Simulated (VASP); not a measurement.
# HoBRh3 (Pm-3m) in VASP: single point with PBE

Aim: the single point of HoBRh3 with PBE.

Everything below comes from runs of VASP 6.6.1. Logs are shortened: lines on timing, memory, paths and dates and some standing lists are left out, and cuts for length are marked.

### Step 1. The cell of the first run

It takes space group Pm-3m (No. 221, cubic). Conventional cell: a = 4.146 Å, b = 4.146 Å, c = 4.146 Å, α = 90.00°, β = 90.00°, γ = 90.00°. Within 3.9 Å of Ho (site symmetry m-3m) lie 12 Rh at 2.93 Å and 8 B at 3.59 Å. Within 2.7 Å of Rh (site symmetry 4/mmm) lie 2 B at 2.07 Å. B (site symmetry m-3m) has 6 Rh at 2.07 Å within 2.7 Å.

### Step 2. Single point, PBE

Contents of POSCAR:

```
HoBRh3
1.0
    4.1455506500      0.0000000000      0.0000000000
    0.0000000000      4.1455506500      0.0000000000
    0.0000000000      0.0000000000      4.1455506500
Ho Rh B
1 3 1
Direct
    0.0000000000      0.0000000000      0.0000000000
    0.0000000000      0.5000000000      0.5000000000
    0.5000000000      0.0000000000      0.5000000000
    0.5000000000      0.5000000000      0.0000000000
    0.5000000000      0.5000000000      0.5000000000
```

Contents of INCAR.step1:

```
ALGO     = Fast           # electronic algorithm
EDIFF    = 1E-6           # SCF threshold, eV
ENCUT    = 520            # plane-wave cutoff, eV
GGA      = PE             # functional
ISIF     = 2              # what is computed and relaxed
ISMEAR   = -1             # smearing method
LASPH    = T              # aspherical terms in the spheres
LCHARG   = T              # write CHGCAR
LMAXMIX  = 6              # l up to which the mixer works
LREAL    = F              # projectors in reciprocal space
LWAVE    = F              # write WAVECAR
NBANDS   = 42             # bands
NELM     = 100            # most SCF steps
PREC     = Accurate       # precision mode
SIGMA    = 0.1            # smearing width, eV
```

Contents of KPOINTS.step1:

```
k-points
0
Gamma
  6 6 6
```

Contents of INCAR.step2:

```
ALGO     = Fast           # electronic algorithm
EDIFF    = 1E-6           # SCF threshold, eV
ENCUT    = 520            # plane-wave cutoff, eV
GGA      = PE             # functional
ICHARG   = 11             # starting density
ISIF     = 2              # what is computed and relaxed
ISMEAR   = -5             # smearing method
LASPH    = T              # aspherical terms in the spheres
LCHARG   = F              # write CHGCAR
LMAXMIX  = 6              # l up to which the mixer works
LORBIT   = 10             # projections on sites
LREAL    = F              # projectors in reciprocal space
LWAVE    = F              # write WAVECAR
NEDOS    = 2001           # points of the DOS
NELM     = 100            # most SCF steps
PREC     = Accurate       # precision mode
SIGMA    = 0.1            # smearing width, eV
```

Contents of KPOINTS.step2:

```
k-points
0
Gamma
  9 9 9
```

Potentials or basis: VASP PAW PBE potentials, release 64 (Ho, Rh_pv, B).

Run with:

```bash
cat potpaw_PBE.64/Ho/POTCAR potpaw_PBE.64/Rh_pv/POTCAR potpaw_PBE.64/B/POTCAR > POTCAR
cp INCAR.step1 INCAR
cp KPOINTS.step1 KPOINTS
mpirun -np 1 vasp_std > vasp.out
cp INCAR.step2 INCAR
cp KPOINTS.step2 KPOINTS
mpirun -np 1 vasp_std > vasp.out
```

OUTCAR:

```text
EDIFF = 1E-6
   ENCUT = 520
   GGA = PE
   ICHARG = 11
   ISIF = 2
   ISMEAR = -5
   LASPH = T
   LORBIT = 10
   LREAL = F
   NELM = 100
   PREC = Accurate

 ion  position               nearest neighbor table
   1  0.000  0.000  0.000-   2 2.93   3 2.93   4 2.93   2 2.93   3 2.93   2 2.93   4 2.93   2 2.93
                             3 2.93   4 2.93   3 2.93   4 2.93
   2  0.000  0.500  0.500-   5 2.07   5 2.07   4 2.93   1 2.93   1 2.93   4 2.93   1 2.93   3 2.93
                             1 2.93   3 2.93   4 2.93   3 2.93   4 2.93   3 2.93
   3  0.500  0.000  0.500-   5 2.07   5 2.07   4 2.93   1 2.93   1 2.93   4 2.93   2 2.93   4 2.93
                             2 2.93   4 2.93   1 2.93   2 2.93   1 2.93   2 2.93
   4  0.500  0.500  0.000-   5 2.07   5 2.07   3 2.93   1 2.93   2 2.93   3 2.93   2 2.93   1 2.93
                             3 2.93   3 2.93   1 2.93   2 2.93   2 2.93   1 2.93
   5  0.500  0.500  0.500-   2 2.07   3 2.07   4 2.07   4 2.07   3 2.07   2 2.07

  LATTYP: Found a simple cubic cell.
 ALAT       =     4.1455506500

  Lattice vectors:

 A1 = (   4.1455506500,   0.0000000000,   0.0000000000)
 A2 = (   0.0000000000,   4.1455506500,   0.0000000000)
 A3 = (   0.0000000000,   0.0000000000,   4.1455506500)

Analysis of symmetry for initial positions (statically):
=====================================================================
 Subroutine PRICEL returns:
 Original cell was already a primitive cell.

 Routine SETGRP: Setting up the symmetry group for a
 simple cubic supercell.

 Subroutine GETGRP returns: Found 48 space group operations
 (whereof 48 operations were pure point group operations)
 out of a pool of 48 trial point group operations.

The static configuration has the point symmetry O_h .

Analysis of symmetry for dynamics (positions and initial velocities):
=====================================================================
 Subroutine PRICEL returns:
 Original cell was already a primitive cell.

 Routine SETGRP: Setting up the symmetry group for a
 simple cubic supercell.

 Subroutine GETGRP returns: Found 48 space group operations
 (whereof 48 operations were pure point group operations)
 out of a pool of 48 trial point group operations.

The dynamic configuration has the point symmetry O_h .

 Subroutine INISYM returns: Found 48 space group operations
 (whereof 48 operations are pure point group operations),
 and found     1 'primitive' translations

----------------------------------------------------------------------------------------

                                     Primitive cell

  volume of cell :      71.2437

  direct lattice vectors                    reciprocal lattice vectors
     4.145550650  0.000000000  0.000000000     0.241222478  0.000000000  0.000000000
     0.000000000  4.145550650  0.000000000     0.000000000  0.241222478  0.000000000
     0.000000000  0.000000000  4.145550650     0.000000000  0.000000000  0.241222478

  length of vectors
     4.145550650  4.145550650  4.145550650     0.241222478  0.241222478  0.241222478

  position of ions in fractional coordinates (direct lattice)
     0.000000000  0.000000000  0.000000000
     0.000000000  0.500000000  0.500000000
     0.500000000  0.000000000  0.500000000
     0.500000000  0.500000000  0.000000000
     0.500000000  0.500000000  0.500000000

  ion indices of the primitive-cell ions
   primitive index   ion index
                 1           1
                 2           2
                 3           3
                 4           4
                 5           5

----------------------------------------------------------------------------------------

 KPOINTS: k-points

Automatic generation of k-mesh.
 Grid dimensions read from file:
 generate k-points for:    9    9    9

 Generating k-lattice:

  Cartesian coordinates                     Fractional coordinates (reciprocal lattice)
     0.026802498  0.000000000  0.000000000     0.111111111  0.000000000  0.000000000
     0.000000000  0.026802498  0.000000000     0.000000000  0.111111111  0.000000000
     0.000000000  0.000000000  0.026802498     0.000000000  0.000000000  0.111111111

  Length of vectors
     0.026802498  0.026802498  0.026802498

  Shift w.r.t. Gamma in fractional coordinates (k-lattice)
     0.000000000  0.000000000  0.000000000

 TETIRR: Found    353 inequivalent tetrahedra from     4374

 Subroutine IBZKPT returns following result:
 ===========================================

 Found     35 irreducible k-points:

 Following reciprocal coordinates:
            Coordinates               Weight
  0.000000  0.000000  0.000000      1.000000
  0.111111  0.000000  0.000000      6.000000
  0.222222  0.000000  0.000000      6.000000
  0.333333  0.000000  0.000000      6.000000
  0.444444  0.000000  0.000000      6.000000
  0.111111  0.111111  0.000000     12.000000
[... 16 lines left out ...]
  0.333333  0.333333  0.111111     24.000000
  0.444444  0.333333  0.111111     48.000000
 [... further k-points ...]
   k-points           NKPTS =     35   k-points in BZ     NKDIM =     35   number of bands    NBANDS=     41
   number of dos      NEDOS =   2001   number of ions     NIONS =      5
   total plane-waves  NPLWV =  32768
   dimension x,y,z NGX =    32 NGY =   32 NGZ =   32
   dimension x,y,z NGXF=    64 NGYF=   64 NGZF=   64
   ions per type =               1   3   1
   NGX,Y,Z   is equivalent  to a cutoff of  12.83, 12.83, 12.83 a.u.
   NGXF,Y,Z  is equivalent  to a cutoff of  25.67, 25.67, 25.67 a.u.
 SYSTEM =  unknown system
   PREC   = accura    normal or accurate (medium, high low for compatibility)
   ISTART =      0    job   : 0-new  1-cont  2-samecut
   ICHARG =     11    charge: 1-file 2-atom 10-const
   ISPIN  =      1    spin polarized calculation?
   LNONCOLLINEAR =      F non collinear calculations
   LSORBIT =      F    spin-orbit coupling
   LASPH  =      T    aspherical Exc in radial PAW
   ENCUT  =  520.0 eV  38.22 Ry    6.18 a.u.   7.71  7.71  7.71*2*pi/ulx,y,z
   NELM   =    100;   NELMIN=  2; NELMDL=  0     # of ELM steps
   EDIFF  = 0.1E-05   stopping-criterion for ELM
   LREAL  =      F    real-space projection
   EDIFFG = 0.1E-04   stopping-criterion for IOM
   NSW    =      0    number of steps for IOM
   IBRION =     -1    ionic relax: 0-MD 1-quasi-New 2-CG
   NFREE  =      0    steps in history (QN), initial steepest desc. (CG)
   ISIF   =      2    stress and relaxation
   ISYM   =      2    0-nonsym 1-usesym 2-fastsym
   POTIM  = 0.5000    time-step for ionic-motion
   TEBEG  =    0.0;   TEEND  =   0.0 temperature during run
   PSTRESS=    0.0 pullay stress
   NELECT =      69.0000    total number of electrons
   NUPDOWN=      -1.0000    fix difference up-down
   EMIN   =  10.00;   EMAX   =-10.00  energy-range for DOS
   EFERMI =   0.00;   METHOD = LEGACY
   ISMEAR =    -5;   SIGMA  =   0.10  broadening in eV -4-tet -1-fermi 0-gaus
   EFERMI_NEDOS =   21; number of points for ismear=-14 and -15
   IALGO  =     68    algorithm
   IMIX   =      4    mixing-type and parameters
     AMIX     =   0.40;   BMIX     =  1.00
     AMIX_MAG =   1.60;   BMIX_MAG =  1.00
  volume/ion in A,a.u.               =      14.25        96.16
  Fermi-wavevector in a.u.,A,eV,Ry     =   1.619729  3.060844 35.695175  2.623521
  Thomas-Fermi vector in A             =   2.713783
   LORBIT       =     10    0 simple, 1 ext, 2 COOP (PROOUT), +10 PAW based schemes
   GGA     = PE    functional components
   LHFCALC =     F    Hartree Fock is set to
   AEXX    =    0.0000 exact exchange contribution
   IVDW    =     0    specifies the selected vdW correction
   LEPSILON=     F    determine dielectric tensor
   LRPA    =     F    only Hartree local field effects (RPA)
 non-spin polarized calculation
 RMM-DIIS sequential band-by-band and
 Fermi weights with tetrahedron method with Bloechl corrections
  energy-cutoff  :      520.00
  volume of cell :       71.24
 maximum number of plane-waves:      1935
 NGX is ok and might be reduce to    32

 number of electron      69.0000024 magnetization

 Free energy of the ion-electron system (eV)
  ---------------------------------------------------
  ext. energy  EPLUGINS =         0.00000000
  ---------------------------------------------------
  free energy    TOTEN  =       -35.23867204 eV

  energy without entropy =      -35.23867204  energy(sigma->0) =      -35.23867204

 E-fermi :   8.1282     XC(G=0): -13.0226

 val. band max:        8.1434755159   @ k =   0.3333   0.3333   0.3333
 cond. band min:       8.1207818585   @ k =   0.2222   0.1111   0.1111
 fundamental gap:     -0.0226936574
 Fermi energy:         8.1281954118

 k-point     1 :       0.0000    0.0000    0.0000
  band No.  band energies     occupation
      1     -38.2205      2.00000
      2     -38.2205      2.00000
      3     -38.2205      2.00000
      4     -37.8417      2.00000
      5     -37.7470      2.00000
      6     -37.7470      2.00000
[... 33 lines left out ...]
     40      12.6132      0.00000
     41      12.6144      0.00000

 k-point     2 :       0.1111    0.0000    0.0000
  band No.  band energies     occupation
      1     -38.2190      2.00000
      2     -38.2190      2.00000
      3     -38.2179      2.00000
      4     -37.8653      2.00000
      5     -37.7477      2.00000
      6     -37.7477      2.00000
[... 33 lines left out ...]
     40      12.5656      0.00000
     41      12.8095      0.00000

 k-point     3 :       0.2222    0.0000    0.0000
  band No.  band energies     occupation
      1     -38.2152      2.00000
      2     -38.2152      2.00000
      3     -38.2108      2.00000
      4     -37.9069      2.00000
      5     -37.7502      2.00000
      6     -37.7502      2.00000
[... 33 lines left out ...]
     40      12.4333      0.00000
     41      13.3141      0.00000

 k-point     4 :       0.3333    0.0000    0.0000
  band No.  band energies     occupation
      1     -38.2108      2.00000
      2     -38.2108      2.00000
      3     -38.2016      2.00000
      4     -37.9438      2.00000
      5     -37.7541      2.00000
      6     -37.7541      2.00000
[... 825 lines left out ...]
     40      11.5560      0.00000
     41      12.3603      0.00000

 k-point    23 :       0.3333    0.3333    0.1111
  band No.  band energies     occupation
      1     -38.2915      2.00000
      2     -38.1810      2.00000
      3     -38.1224      2.00000
      4     -37.9762      2.00000
      5     -37.7886      2.00000
      6     -37.7810      2.00000
[... 33 lines left out ...]
     40      11.3188      0.00000
     41      12.5232      0.00000

 k-point    24 :       0.4444    0.3333    0.1111
  band No.  band energies     occupation
      1     -38.2999      2.00000
      2     -38.1782      2.00000
      3     -38.1093      2.00000
      4     -37.9842      2.00000
      5     -37.7926      2.00000
      6     -37.7819      2.00000
[... 33 lines left out ...]
     40      11.2822      0.00000
     41      12.4718      0.00000

 [... further k-points ...]
[... 5 lines left out ...]
  --------------------------------------------------------------------------------------
  -------------------------------------------------------------------------------------
  Total      -18.9310990    -18.9310990    -18.9310990     -0.0000000      0.0000000      0.0000000
  in kB     -425.7353689   -425.7353689   -425.7353689     -0.0000000      0.0000000      0.0000000
  external PRESSURE =    -425.7353689 kB  Pullay stress =       0.0000000 kB

 VOLUME and BASIS-vectors are now :
 -----------------------------------------------------------------------------
  energy-cutoff  :      520.00
  volume of cell :       71.24
      direct lattice vectors                 reciprocal lattice vectors
     4.145550650  0.000000000  0.000000000     0.241222478  0.000000000  0.000000000
     0.000000000  4.145550650  0.000000000     0.000000000  0.241222478  0.000000000
     0.000000000  0.000000000  4.145550650     0.000000000  0.000000000  0.241222478

 POSITION                                       TOTAL-FORCE (eV/Angst)
 -----------------------------------------------------------------------------------
      0.00000      0.00000      0.00000         0.000000      0.000000      0.000000
      0.00000      2.07278      2.07278         0.000000      0.000000      0.000000
      2.07278      0.00000      2.07278         0.000000      0.000000      0.000000
      2.07278      2.07278      0.00000         0.000000      0.000000      0.000000
      2.07278      2.07278      2.07278         0.000000      0.000000      0.000000
 -----------------------------------------------------------------------------------
    total drift:                               -0.000000     -0.000000     -0.000000

  FREE ENERGIE OF THE ION-ELECTRON SYSTEM (eV)
  ---------------------------------------------------
  free  energy   TOTEN  =       -35.2386720417 eV

  energy  without entropy=      -35.2386720417  energy(sigma->0) =      -35.23867204

 total charge

# of ion       s       p       d       f       tot
--------------------------------------------------
    1        2.098   5.757   0.479  10.775  19.109
    2        0.389   6.280   7.118   0.000  13.786
    3        0.389   6.280   7.118   0.000  13.786
    4        0.389   6.280   7.118   0.000  13.786
    5        0.763   1.170   0.000   0.000   1.933
--------------------------------------------------
tot          4.028  25.766  21.832  10.775  62.401
```

Run time: 3.4 min. Hardware: 1 thread of Intel Xeon 6975P-C (Granite Rapids), shared host; peak memory 0.24 GiB.

Results:

- Valence electrons inside the program's atomic spheres: Ho 19.11; Rh 13.79; B 1.93

Caveat: spin-orbit coupling is left out, which moves the levels of the heavy elements; an odd number of electrons without spin polarisation forces a metal; a magnetic or distorted state may lie lower; semilocal functionals describe open f shells poorly, which spoils levels, moments and volumes.
